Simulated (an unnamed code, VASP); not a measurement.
# Gd2SO2: VASP beside the unnamed code, part 2 of 2

One calculation is typed for both programs; each brings its own data sets. How far apart do they land? The cell is taken from a series of runs on this material, whose earlier steps may have relaxed, scaled, displaced or heated it; both programs get it as it stands.

VASP 6.6.1 and the unnamed code.

So far: The structure; the unnamed code: single point, B3LYP.

**3. VASP: single point, B3LYP**

Level of this step: B3LYP, spin-polarised from a ferromagnetic start; plane waves and PAW (Gd, S, O) (VASP).

The same cell, functional (in two slightly different forms), mesh and smearing now go to VASP, with its own data sets.

Lines of VASP's logs that name or quote its potential files are left out.

The run reads the wave functions of an earlier VASP run, which isn't shown here.

File INCAR:

```
SYSTEM = Gd2SO2
PREC = Accurate
ENCUT = 520
EDIFF = 1E-06
NELM = 100
ISMEAR = -1
SIGMA = 0.02
LREAL = .FALSE.
ALGO = Normal
LHFCALC = .TRUE.
AEXX = 0.2
GGA = B3
AGGAX = 0.72
AGGAC = 0.81
ALDAC = 0.19
LASPH = .TRUE.
NBANDS = 43
ISPIN = 2
MAGMOM = 6.86 6.86 -0.02 -0.02 -0.02
LMAXMIX = 6
PRECFOCK = Fast
LORBIT = 11
LWAVE = .FALSE.
LCHARG = .FALSE.
KPAR = 4
NCORE = 2
ISIF = 2
```

File POSCAR:

```
Gd2SO2
1.0
    3.8510000000      0.0000000000      0.0000000000
   -1.9255000000      3.3350638300      0.0000000000
    0.0000000000      0.0000000000      6.6640000000
Gd S O
2 1 2
Direct
    0.3333333333      0.6666666667      0.7182011691
    0.6666666667      0.3333333333      0.2817988309
    0.0000000000      0.0000000000      0.0000000000
    0.6666666667      0.3333333333      0.6289863561
    0.3333333333      0.6666666667      0.3710136439
```

File KPOINTS:

```
Automatic mesh
0
Gamma
4 4 2
0 0 0
```

PAW data sets: Gd, S and O (PBE family, release 64).

Command:

```sh
$ mpirun -np 8 vasp_std
```

Numbers of over 12 decimals in the logs are rounded to 6 here.

The program printed:

```text
[banner, memory and clock lines left out]
running    8 mpi-ranks, on    1 nodes
 distrk:  each k-point on    2 cores,    4 groups
 distr:  one band on    2 cores,    1 groups

 POSCAR found type information on POSCAR GdS O
 POSCAR found :  3 types and       5 ions
|                                                                             |
|               ----> ADVICE to this user running VASP <----                  |
|                                                                             |
|     You enforced a specific xc type in the INCAR file but a different       |
|     [... a line on the potential file left out ...]
|     I HOPE YOU KNOW WHAT YOU ARE DOING!                                     |
|                                                                             |

 LDA part: xc-table for (Slater(with rela. corr.)+VWN3), standard interpolation
 found WAVECAR, reading the header
 POSCAR, INCAR and KPOINTS ok, starting setup
 FFT: planning ... GRIDC
 FFT: planning ... GRID_SOFT
 FFT: planning ... GRID
 reading WAVECAR
 the WAVECAR file was read successfully
 initial charge from wavefunction
 entering main loop
       N       E                     dE             d eps       ncg     rms          rms(c)
DAV:   1    -0.788537708360E+02   -0.78854E+02   -0.95071E-01  1957   0.764E+01    0.203E+01
DAV:   2    -0.788456301603E+02    0.81407E-02   -0.37742E-01  2473   0.147E+01    0.143E+01
DAV:   3    -0.788406220783E+02    0.50081E-02   -0.16603E-01  2464   0.437E+00    0.910E+00
DAV:   4    -0.788443980955E+02   -0.37760E-02   -0.53865E-02  2592   0.132E+00    0.501E+00
DAV:   5    -0.788437822841E+02    0.61581E-03   -0.85223E-03  2485   0.932E-01    0.192E+00
DAV:   6    -0.788437950679E+02   -0.12784E-04   -0.11259E-03  2576   0.476E-01    0.961E-01
DAV:   7    -0.788437126346E+02    0.82433E-04   -0.20489E-04  2632   0.190E-01    0.497E-01
DAV:   8    -0.788436983459E+02    0.14289E-04   -0.93450E-05  2624   0.110E-01    0.323E-01
DAV:   9    -0.788436975352E+02    0.81075E-06   -0.40733E-05  2328   0.852E-02    0.172E-01
DAV:  10    -0.788436954095E+02    0.21257E-05   -0.42349E-06  1784   0.288E-02    0.104E-01
DAV:  11    -0.788436955011E+02   -0.91643E-07   -0.10831E-06  1511   0.232E-02
   1 F= -.78843696E+02 E0= -.78843696E+02  d E =-.937548E-14  mag=    14.0000
```

OUTCAR, selected parts (step 3):

```text
ion  position               nearest neighbor table
   1  0.333  0.667  0.718-   4 2.30   4 2.30   4 2.30   5 2.31   3 2.91   3 2.91   3 2.91
   2  0.667  0.333  0.282-   5 2.30   5 2.30   5 2.30   4 2.31   3 2.91   3 2.91   3 2.91
   3  0.000  0.000  0.000-   1 2.91   2 2.91   2 2.91   1 2.91   2 2.91   1 2.91
   4  0.667  0.333  0.629-   1 2.30   1 2.30   1 2.30   2 2.31
   5  0.333  0.667  0.371-   2 2.30   2 2.30   2 2.30   1 2.31

  LATTYP: Found a hexagonal cell.
 ALAT       =     3.8510000000
 C/A-ratio  =     1.7304596209

 Subroutine GETGRP returns: Found 12 space group operations
 (whereof 12 operations were pure point group operations)

The static configuration has the point symmetry D_3d.

 Found      8 irreducible k-points:

   k-points           NKPTS =      8   k-points in BZ     NKDIM =     32   number of bands    NBANDS=     43

   dimension x,y,z NGX =    30 NGY =   30 NGZ =   50
   dimension x,y,z NGXF=    60 NGYF=   60 NGZF=  100

   ENCUT  =  520.0 eV  38.22 Ry    6.18 a.u.   7.16  7.16 12.39*2*pi/ulx,y,z

   NELECT =      54.0000    total number of electrons

 k-points in reciprocal lattice and weights: Automatic mesh
   0.00000000  0.00000000  0.00000000       0.031
   0.25000000  0.00000000  0.00000000       0.188
   0.50000000  0.00000000  0.00000000       0.094
   0.25000000  0.25000000  0.00000000       0.188
   0.00000000  0.00000000  0.50000000       0.031
   0.25000000  0.00000000  0.50000000       0.188
   0.50000000  0.00000000  0.50000000       0.094
   0.25000000  0.25000000  0.50000000       0.188

  exchange ACFDT corr.  =         0.00000000  see jH, gK, PRB 81, 115126

 average (electrostatic) potential at core
       1 -35.3754       2 -35.3754       3 -82.9448       4 -65.3568       5 -65.3568

 E-fermi :   2.9643

 spin component 1
 k-point     1 :       0.0000    0.0000    0.0000
  band No.  band energies     occupation
    ...
     30      -0.9182      1.00000
     31      -0.6771      1.00000
     32       1.9094      1.00000
     33       2.2797      1.00000
     34       2.2797      1.00000
     35       7.1251      0.00000
     36       7.9929      0.00000
     37       7.9929      0.00000
     38       8.7491      0.00000
     39       9.8067      0.00000
    ...

 k-point     2 :       0.2500    0.0000    0.0000
  band No.  band energies     occupation
    ...
     30      -0.2417      1.00000
     31       0.1728      1.00000
     32       0.6746      1.00000
     33       1.5710      1.00000
     34       1.7780      1.00000
     35       7.6245      0.00000
     36       8.5488      0.00000
     37       8.9358      0.00000
     38       9.3474      0.00000
     39       9.6703      0.00000
    ...

 k-point     3 :       0.5000    0.0000    0.0000
  band No.  band energies     occupation
    ...
     30      -0.1023      1.00000
     31       0.3794      1.00000
     32       0.5534      1.00000
     33       1.2350      1.00000
     34       1.4014      1.00000
     35       7.1404      0.00000
     36       9.1071      0.00000
     37       9.4686      0.00000
     38       9.4788      0.00000
     39       9.5439      0.00000
    ...

 k-point     4 :       0.2500    0.2500    0.0000
  band No.  band energies     occupation
    ...
     30       0.0085      1.00000
     31       0.2458      1.00000
     32       0.4602      1.00000
     33       0.9129      1.00000
     34       0.9504      1.00000
     35       7.0902      0.00000
     36       9.0735      0.00000
     37       9.4294      0.00000
     38       9.5557      0.00000
     39       9.8696      0.00000
    ...

 k-point     5 :       0.0000    0.0000    0.5000
  band No.  band energies     occupation
    ...
     30      -0.7560      1.00000
     31       0.5260      1.00000
     32       0.7740      1.00000
     33       2.3838      1.00000
     34       2.3838      1.00000
     35       7.6350      0.00000
     36       8.4939      0.00000
     37       8.4939      0.00000
     38       8.8341      0.00000
     39       8.9762      0.00000
    ...

 k-point     6 :       0.2500    0.0000    0.5000
  band No.  band energies     occupation
    ...
     30      -0.3193      1.00000
     31      -0.1161      1.00000
     32       1.4174      1.00000
     33       1.5955      1.00000
     34       1.7669      1.00000
     35       7.8492      0.00000
     36       8.2770      0.00000
     37       8.6786      0.00000
     38       9.5540      0.00000
     39       9.7195      0.00000
    ...

  Total        2.3789294      2.3789294      2.4117690      0.0000000      0.0000000     -0.0000000
  in kB       44.5327464     44.5327464     45.1474933      0.0000000      0.0000000     -0.0000000
  external PRESSURE =      44.7376620 kB  Pullay stress =       0.0000000 kB

  energy-cutoff  :      520.00
  volume of cell :       85.59
      direct lattice vectors                 reciprocal lattice vectors
     3.851000000  0.000000000  0.000000000     0.259672812  0.149922168  0.000000000
    -1.925500000  3.335063830  0.000000000     0.000000000  0.299844336  0.000000000
     0.000000000  0.000000000  6.664000000     0.000000000  0.000000000  0.150060024

 POSITION                                       TOTAL-FORCE (eV/Angst)
 -----------------------------------------------------------------------------------
     -0.00000      2.22338      4.78609         0.000000     -0.000000      0.178324
      1.92550      1.11169      1.87791        -0.000000      0.000000     -0.178324
      0.00000      0.00000      0.00000         0.000000     -0.000000     -0.000000
      1.92550      1.11169      4.19157         0.000000     -0.000000      0.030244
     -0.00000      2.22338      2.47243         0.000000      0.000000     -0.030244
 -----------------------------------------------------------------------------------
    total drift:                                0.000004      0.000005      0.000113

  FREE ENERGIE OF THE ION-ELECTRON SYSTEM (eV)
  ---------------------------------------------------
  free  energy   TOTEN  =       -78.8436955011 eV

  energy  without entropy=      -78.8436955011  energy(sigma->0) =      -78.84369550

 total charge
# of ion       s       p       d       f       tot
--------------------------------------------------
    1        2.026   5.666   0.443   7.005  15.141
    2        2.026   5.666   0.443   7.005  15.141
    3        1.318   2.542   0.000   0.000   3.859
    4        1.558   3.529   0.000   0.000   5.087
    5        1.558   3.529   0.000   0.000   5.087
--------------------------------------------------
tot          8.484  20.932   0.886  14.011  44.314

 magnetization (x)
# of ion       s       p       d       f       tot
--------------------------------------------------
    1       -0.006  -0.071   0.037   6.883   6.843
    2       -0.006  -0.071   0.037   6.883   6.843
    3       -0.002  -0.013   0.000   0.000  -0.015
    4       -0.002  -0.016   0.000   0.000  -0.018
    5       -0.002  -0.016   0.000   0.000  -0.018
--------------------------------------------------
tot         -0.018  -0.186   0.074  13.766  13.635

[... 6 further parts left out ...]
```

The run ends at a pressure of 4.47 GPa, with forces up to 0.18 eV/Å.

**4. Differences**

Known differences besides the potentials themselves: exact exchange at q = 0 is treated differently, which shows on coarse meshes; VASP keeps PBE cores, the unnamed code makes them for the functional; the cutoff is 420 eV in the unnamed code and 520 eV in VASP; VASP's log shows a relativistic correction to its local exchange, the unnamed code's none; VASP takes a coarser grid for exact exchange (PRECFOCK = Fast); site moments are counted in spheres of each program's own size. Total energies have different zeros and are not compared.

Both answers:

```tsv
quantity	unnamed code	VASP	difference
gap on the k mesh (eV)	4.409	4.432	-0.023
total moment (μB)	14.00	14.00	0.00
moment on Gd1 (μB)	6.86	6.84	+0.02
moment on Gd2 (μB)	6.86	6.84	+0.02
```

A gap on the mesh is an upper bound, since the band edges may lie between its points.

**5. Summary of results**

| Quantity | Value |
| --- | --- |
| difference in gap on the k mesh (single point, B3LYP) | -0.023 eV |

**Reading.** The difference in gap on the k mesh is -0.023 eV (single point, B3LYP), within the 0.08 eV picked in this series as the mark of a large difference. How closely two codes agree says nothing of how well the functional describes the real material.

[Lines on the potential files, build, host, timing and source positions are cut from VASP's logs without a mark.]

[Logs are printed without paths, hosts, clocks, repeated set-up lines and the standing remarks that a program may print on its own settings, such as how far it seeks lower states.]

[Hosts, paths, dates, database ids (printed as entryN), source tags and the programs' standing remarks are cut or masked in the printed files.]

[VASP runs that did not converge can be left out without a line of their own.]
